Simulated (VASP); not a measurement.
# Rb3Na (Pm-3m) in VASP: a series of runs

The runs below take Rb3Na through single point, relaxation of cell and atoms, with r2SCAN+D4, PBEsol+D3(BJ), LDA.

All numbers are computed with VASP 6.6.1; they aren't measurements. Logs are shortened: lines on timing, memory, paths and dates and some standing lists are left out, and cuts for length are marked.

## 1. The cell of the first run

Symmetry: Pm-3m, No. 221, cubic system. Conventional cell: a = 6.761 Å, b = 6.761 Å, c = 6.761 Å, α = 90.00°, β = 90.00°, γ = 90.00°.

## 2. Single point, r2SCAN+D4

File POSCAR:

```
Rb3Na
1.0
    6.7605980000      0.0000000000      0.0000000000
    0.0000000000      6.7605980000      0.0000000000
    0.0000000000      0.0000000000      6.7605980000
Rb Na
3 1
Direct
    0.0000000000      0.5000000000      0.5000000000
    0.5000000000      0.0000000000      0.5000000000
    0.5000000000      0.5000000000      0.0000000000
    0.0000000000      0.0000000000      0.0000000000
```

File INCAR.step1:

```
PREC = Accurate
ENCUT = 520
ISMEAR = -1
SIGMA = 0.05
LREAL = F
LASPH = T
NELM = 100
NBANDS = 25
GGA = PE
ALGO = Normal
EDIFF = 1E-4
LWAVE = T
LCHARG = F
```

File INCAR.step2:

```
PREC = Accurate
ENCUT = 520
EDIFF = 1E-7
ISMEAR = -1
SIGMA = 0.05
LREAL = F
LASPH = T
NELM = 100
ALGO = Normal
ISIF = 2
LWAVE = F
LCHARG = F
METAGGA = R2SCAN
LMIXTAU = T
IVDW = 13
VDW_S6 = 1.0
VDW_S8 = 0.6018749
VDW_A1 = 0.51559235
VDW_A2 = 5.77342911
NBANDS = 25
ISTART = 1
```

File KPOINTS:

```
Automatic mesh
0
Gamma
  4 4 4
```

Potentials or basis: VASP PAW PBE potentials, release 64 (Rb_sv, Na_pv).

Run with:

```sh
cat potpaw_PBE.64/Rb_sv/POTCAR potpaw_PBE.64/Na_pv/POTCAR > POTCAR
cp INCAR.step1 INCAR
mpirun -np 1 vasp_std > vasp.out
cp INCAR.step2 INCAR
mpirun -np 1 vasp_std > vasp.out
```

OUTCAR:

```text
PREC = Accurate
   ENCUT = 520
   EDIFF = 1E-7
   ISMEAR = -1
   LREAL = F
   LASPH = T
   NELM = 100
   ISIF = 2
   METAGGA = R2SCAN
   IVDW = 13
   ISTART = 1

 ion  position               nearest neighbor table
   1  0.000  0.500  0.500-   2 4.78   3 4.78   3 4.78   2 4.78   2 4.78   3 4.78   3 4.78   2 4.78

   2  0.500  0.000  0.500-   1 4.78   3 4.78   3 4.78   1 4.78   3 4.78   3 4.78   1 4.78   1 4.78

   3  0.500  0.500  0.000-   1 4.78   2 4.78   1 4.78   2 4.78   2 4.78   2 4.78   1 4.78   1 4.78

   4  0.000  0.000  0.000-

  LATTYP: Found a simple cubic cell.
 ALAT       =     6.7605980000

  Lattice vectors:

 A1 = (   6.7605980000,   0.0000000000,   0.0000000000)
 A2 = (   0.0000000000,   6.7605980000,   0.0000000000)
 A3 = (   0.0000000000,   0.0000000000,   6.7605980000)

Analysis of symmetry for initial positions (statically):
=====================================================================
 Subroutine PRICEL returns:
 Original cell was already a primitive cell.

 Routine SETGRP: Setting up the symmetry group for a
 simple cubic supercell.

 Subroutine GETGRP returns: Found 48 space group operations
 (whereof 48 operations were pure point group operations)
 out of a pool of 48 trial point group operations.

The static configuration has the point symmetry O_h .

Analysis of symmetry for dynamics (positions and initial velocities):
=====================================================================
 Subroutine PRICEL returns:
 Original cell was already a primitive cell.

 Routine SETGRP: Setting up the symmetry group for a
 simple cubic supercell.

 Subroutine GETGRP returns: Found 48 space group operations
 (whereof 48 operations were pure point group operations)
 out of a pool of 48 trial point group operations.

The dynamic configuration has the point symmetry O_h .

 Subroutine INISYM returns: Found 48 space group operations
 (whereof 48 operations are pure point group operations),
 and found     1 'primitive' translations

----------------------------------------------------------------------------------------

                                     Primitive cell

  volume of cell :     308.9978

  direct lattice vectors                    reciprocal lattice vectors
     6.760598000  0.000000000  0.000000000     0.147915909  0.000000000  0.000000000
     0.000000000  6.760598000  0.000000000     0.000000000  0.147915909  0.000000000
     0.000000000  0.000000000  6.760598000     0.000000000  0.000000000  0.147915909

  length of vectors
     6.760598000  6.760598000  6.760598000     0.147915909  0.147915909  0.147915909

  position of ions in fractional coordinates (direct lattice)
     0.000000000  0.500000000  0.500000000
     0.500000000  0.000000000  0.500000000
     0.500000000  0.500000000  0.000000000
     0.000000000  0.000000000  0.000000000

  ion indices of the primitive-cell ions
   primitive index   ion index
                 1           1
                 2           2
                 3           3
                 4           4

----------------------------------------------------------------------------------------

 KPOINTS: Automatic mesh

Automatic generation of k-mesh.
 Grid dimensions read from file:
 generate k-points for:    4    4    4

 Generating k-lattice:

  Cartesian coordinates                     Fractional coordinates (reciprocal lattice)
     0.036978977  0.000000000  0.000000000     0.250000000  0.000000000  0.000000000
     0.000000000  0.036978977  0.000000000     0.000000000  0.250000000  0.000000000
     0.000000000  0.000000000  0.036978977     0.000000000  0.000000000  0.250000000

  Length of vectors
     0.036978977  0.036978977  0.036978977

  Shift w.r.t. Gamma in fractional coordinates (k-lattice)
     0.000000000  0.000000000  0.000000000

 Subroutine IBZKPT returns following result:
 ===========================================

 Found     10 irreducible k-points:

 Following reciprocal coordinates:
            Coordinates               Weight
  0.000000  0.000000  0.000000      1.000000
  0.250000  0.000000  0.000000      6.000000
  0.500000  0.000000  0.000000      3.000000
  0.250000  0.250000  0.000000     12.000000
  0.500000  0.250000  0.000000     12.000000
  0.500000  0.500000  0.000000      3.000000
  0.250000  0.250000  0.250000      8.000000
  0.500000  0.250000  0.250000     12.000000
  0.500000  0.500000  0.250000      6.000000
  0.500000  0.500000  0.500000      1.000000
   k-points           NKPTS =     10   k-points in BZ     NKDIM =     10   number of bands    NBANDS=     25
   number of dos      NEDOS =    301   number of ions     NIONS =      4
   total plane-waves  NPLWV = 125000
   dimension x,y,z NGX =    50 NGY =   50 NGZ =   50
   dimension x,y,z NGXF=   100 NGYF=  100 NGZF=  100
   ions per type =               3   1
   NGX,Y,Z   is equivalent  to a cutoff of  12.30, 12.30, 12.30 a.u.
   NGXF,Y,Z  is equivalent  to a cutoff of  24.59, 24.59, 24.59 a.u.
 SYSTEM =  unknown system
   PREC   = accura    normal or accurate (medium, high low for compatibility)
   ISTART =      1    job   : 0-new  1-cont  2-samecut
   ICHARG =      0    charge: 1-file 2-atom 10-const
   ISPIN  =      1    spin polarized calculation?
   LNONCOLLINEAR =      F non collinear calculations
   LSORBIT =      F    spin-orbit coupling
   LASPH  =      T    aspherical Exc in radial PAW
   ENCUT  =  520.0 eV  38.22 Ry    6.18 a.u.  12.57 12.57 12.57*2*pi/ulx,y,z
   NELM   =    100;   NELMIN=  2; NELMDL=  0     # of ELM steps
   EDIFF  = 0.1E-06   stopping-criterion for ELM
   LREAL  =      F    real-space projection
   EDIFFG = 0.1E-05   stopping-criterion for IOM
   NSW    =      0    number of steps for IOM
   IBRION =     -1    ionic relax: 0-MD 1-quasi-New 2-CG
   NFREE  =      0    steps in history (QN), initial steepest desc. (CG)
   ISIF   =      2    stress and relaxation
   ISYM   =      2    0-nonsym 1-usesym 2-fastsym
   POTIM  = 0.5000    time-step for ionic-motion
   TEBEG  =    0.0;   TEEND  =   0.0 temperature during run
   PSTRESS=    0.0 pullay stress
   NELECT =      34.0000    total number of electrons
   NUPDOWN=      -1.0000    fix difference up-down
   EMIN   =  10.00;   EMAX   =-10.00  energy-range for DOS
   EFERMI =   0.00;   METHOD = LEGACY
   ISMEAR =    -1;   SIGMA  =   0.05  broadening in eV -4-tet -1-fermi 0-gaus
   EFERMI_NEDOS =   21; number of points for ismear=-14 and -15
   IALGO  =     38    algorithm
   IMIX   =      4    mixing-type and parameters
     AMIX     =   0.40;   BMIX     =  1.00
     AMIX_MAG =   1.60;   BMIX_MAG =  1.00
  volume/ion in A,a.u.               =      77.25       521.30
  Fermi-wavevector in a.u.,A,eV,Ry     =   0.784481  1.482455  8.373177  0.615411
  Thomas-Fermi vector in A             =   1.888623
   LORBIT       =      0    0 simple, 1 ext, 2 COOP (PROOUT), +10 PAW based schemes
   METAGGA = R2SCAN    functional components
   LHFCALC =     F    Hartree Fock is set to
   AEXX    =    0.0000 exact exchange contribution
   IVDW    =    13    specifies the selected vdW correction
   LEPSILON=     F    determine dielectric tensor
   LRPA    =     F    only Hartree local field effects (RPA)
 non-spin polarized calculation
  energy-cutoff  :      520.00
  volume of cell :      309.00
 maximum number of plane-waves:      8385
   NGX = 25   NGY = 25   NGZ = 25

 number of electron      33.9999983 magnetization

 Free energy of the ion-electron system (eV)
  ---------------------------------------------------
  ext. energy  EPLUGINS =         0.00000000
  ---------------------------------------------------
  free energy    TOTEN  =       -45.15851330 eV

  energy without entropy =      -45.12137175  energy(sigma->0) =      -45.13994253

 E-fermi :   0.0858     XC(G=0):  -5.8797

 val. band max:        0.0274580801   @ k =   0.5000   0.5000   0.2500
 cond. band min:       0.1233596831   @ k =   0.2500   0.2500   0.2500
 fundamental gap:      0.0959016030
 Fermi energy:         0.0858275640

 k-point     1 :       0.0000    0.0000    0.0000
  band No.  band energies     occupation
      1     -29.9642      2.00000
      2     -29.9556      2.00000
      3     -29.9556      2.00000
      4     -26.2586      2.00000
      5     -26.2586      2.00000
      6     -26.2586      2.00000
[... 17 lines left out ...]
     24       2.4819      0.00000
     25       2.4819      0.00000

 k-point     2 :       0.2500    0.0000    0.0000
  band No.  band energies     occupation
      1     -29.9631      2.00000
      2     -29.9567      2.00000
      3     -29.9556      2.00000
      4     -26.2587      2.00000
      5     -26.2586      2.00000
      6     -26.2586      2.00000
[... 17 lines left out ...]
     24       2.6497      0.00000
     25       2.6911      0.00000

 k-point     3 :       0.5000    0.0000    0.0000
  band No.  band energies     occupation
      1     -29.9613      2.00000
      2     -29.9584      2.00000
      3     -29.9556      2.00000
      4     -26.2587      2.00000
      5     -26.2586      2.00000
      6     -26.2586      2.00000
[... 17 lines left out ...]
     24       2.8216      0.00000
     25       2.9392      0.00000

 k-point     4 :       0.2500    0.2500    0.0000
  band No.  band energies     occupation
      1     -29.9621      2.00000
      2     -29.9570      2.00000
      3     -29.9562      2.00000
      4     -26.2587      2.00000
      5     -26.2587      2.00000
      6     -26.2586      2.00000
[... 17 lines left out ...]
     24       2.6375      0.00000
     25       2.7384      0.00000
[... 85 lines left out ...]
 k-point     8 :       0.5000    0.2500    0.2500
  band No.  band energies     occupation
      1     -29.9599      2.00000
      2     -29.9584      2.00000
      3     -29.9570      2.00000
      4     -26.2587      2.00000
      5     -26.2587      2.00000
      6     -26.2586      2.00000
[... 17 lines left out ...]
     24       3.1898      0.00000
     25       3.2154      0.00000

 k-point     9 :       0.5000    0.5000    0.2500
  band No.  band energies     occupation
      1     -29.9584      2.00000
      2     -29.9584      2.00000
      3     -29.9584      2.00000
      4     -26.2587      2.00000
      5     -26.2587      2.00000
      6     -26.2587      2.00000
[... 17 lines left out ...]
     24       3.7162      0.00000
     25       3.7162      0.00000

 k-point    10 :       0.5000    0.5000    0.5000
  band No.  band energies     occupation
      1     -29.9584      2.00000
      2     -29.9584      2.00000
      3     -29.9584      2.00000
      4     -26.2587      2.00000
      5     -26.2587      2.00000
      6     -26.2587      2.00000
[... 17 lines left out ...]
     24       4.1445      0.00000
     25       4.1445      0.00000

------------------------ aborting loop because EDIFF is reached ----------------------------------------

  DFT-D4 for vdW energy calculation

  Edisp (eV):   -0.08998

  FORCE on cell =-STRESS in cart. coord.  units (eV):
  Direction    XX          YY          ZZ          XY          YZ          ZX
  --------------------------------------------------------------------------------------
  -------------------------------------------------------------------------------------
  Total      -0.06752    -0.06752    -0.06752    -0.00000     0.00000    -0.00000
  in kB      -0.35010    -0.35010    -0.35010    -0.00000     0.00000    -0.00000
  external pressure =       -0.35 kB  Pullay stress =        0.00 kB

 VOLUME and BASIS-vectors are now :
 -----------------------------------------------------------------------------
  energy-cutoff  :      520.00
  volume of cell :      309.00
      direct lattice vectors                 reciprocal lattice vectors
     6.760598000  0.000000000  0.000000000     0.147915909  0.000000000  0.000000000
     0.000000000  6.760598000  0.000000000     0.000000000  0.147915909  0.000000000
     0.000000000  0.000000000  6.760598000     0.000000000  0.000000000  0.147915909

 POSITION                                       TOTAL-FORCE (eV/Angst)
 -----------------------------------------------------------------------------------
      0.00000      3.38030      3.38030         0.000000      0.000000      0.000000
      3.38030      0.00000      3.38030         0.000000      0.000000      0.000000
      3.38030      3.38030      0.00000         0.000000      0.000000      0.000000
      0.00000      0.00000      0.00000         0.000000      0.000000      0.000000
 -----------------------------------------------------------------------------------
    total drift:                                0.000000     -0.000000      0.000000

  FREE ENERGIE OF THE ION-ELECTRON SYSTEM (eV)
  ---------------------------------------------------
  free  energy   TOTEN  =       -45.2484889767 eV

  energy  without entropy=      -45.2113474280  energy(sigma->0) =      -45.22991820
```

It took 8.3 min on 1 thread of Oxide Virtual Turin-like, shared host; peak memory 0.38 GiB.

What came out:

* Free energy: -45.2485 eV
* Pressure: 0.0 GPa
* Band gap on the k mesh: zero (bands 17 and 18 overlap by 0.88 eV)
* Dispersion energy per atom: -0.022 eV

Caveat: the PAW data sets were made with another functional, which shifts forces and pressure a little.

(Part 1 of 2 ends here.)

The gap in the log of VASP goes by the Fermi energy; the results here count the filled bands.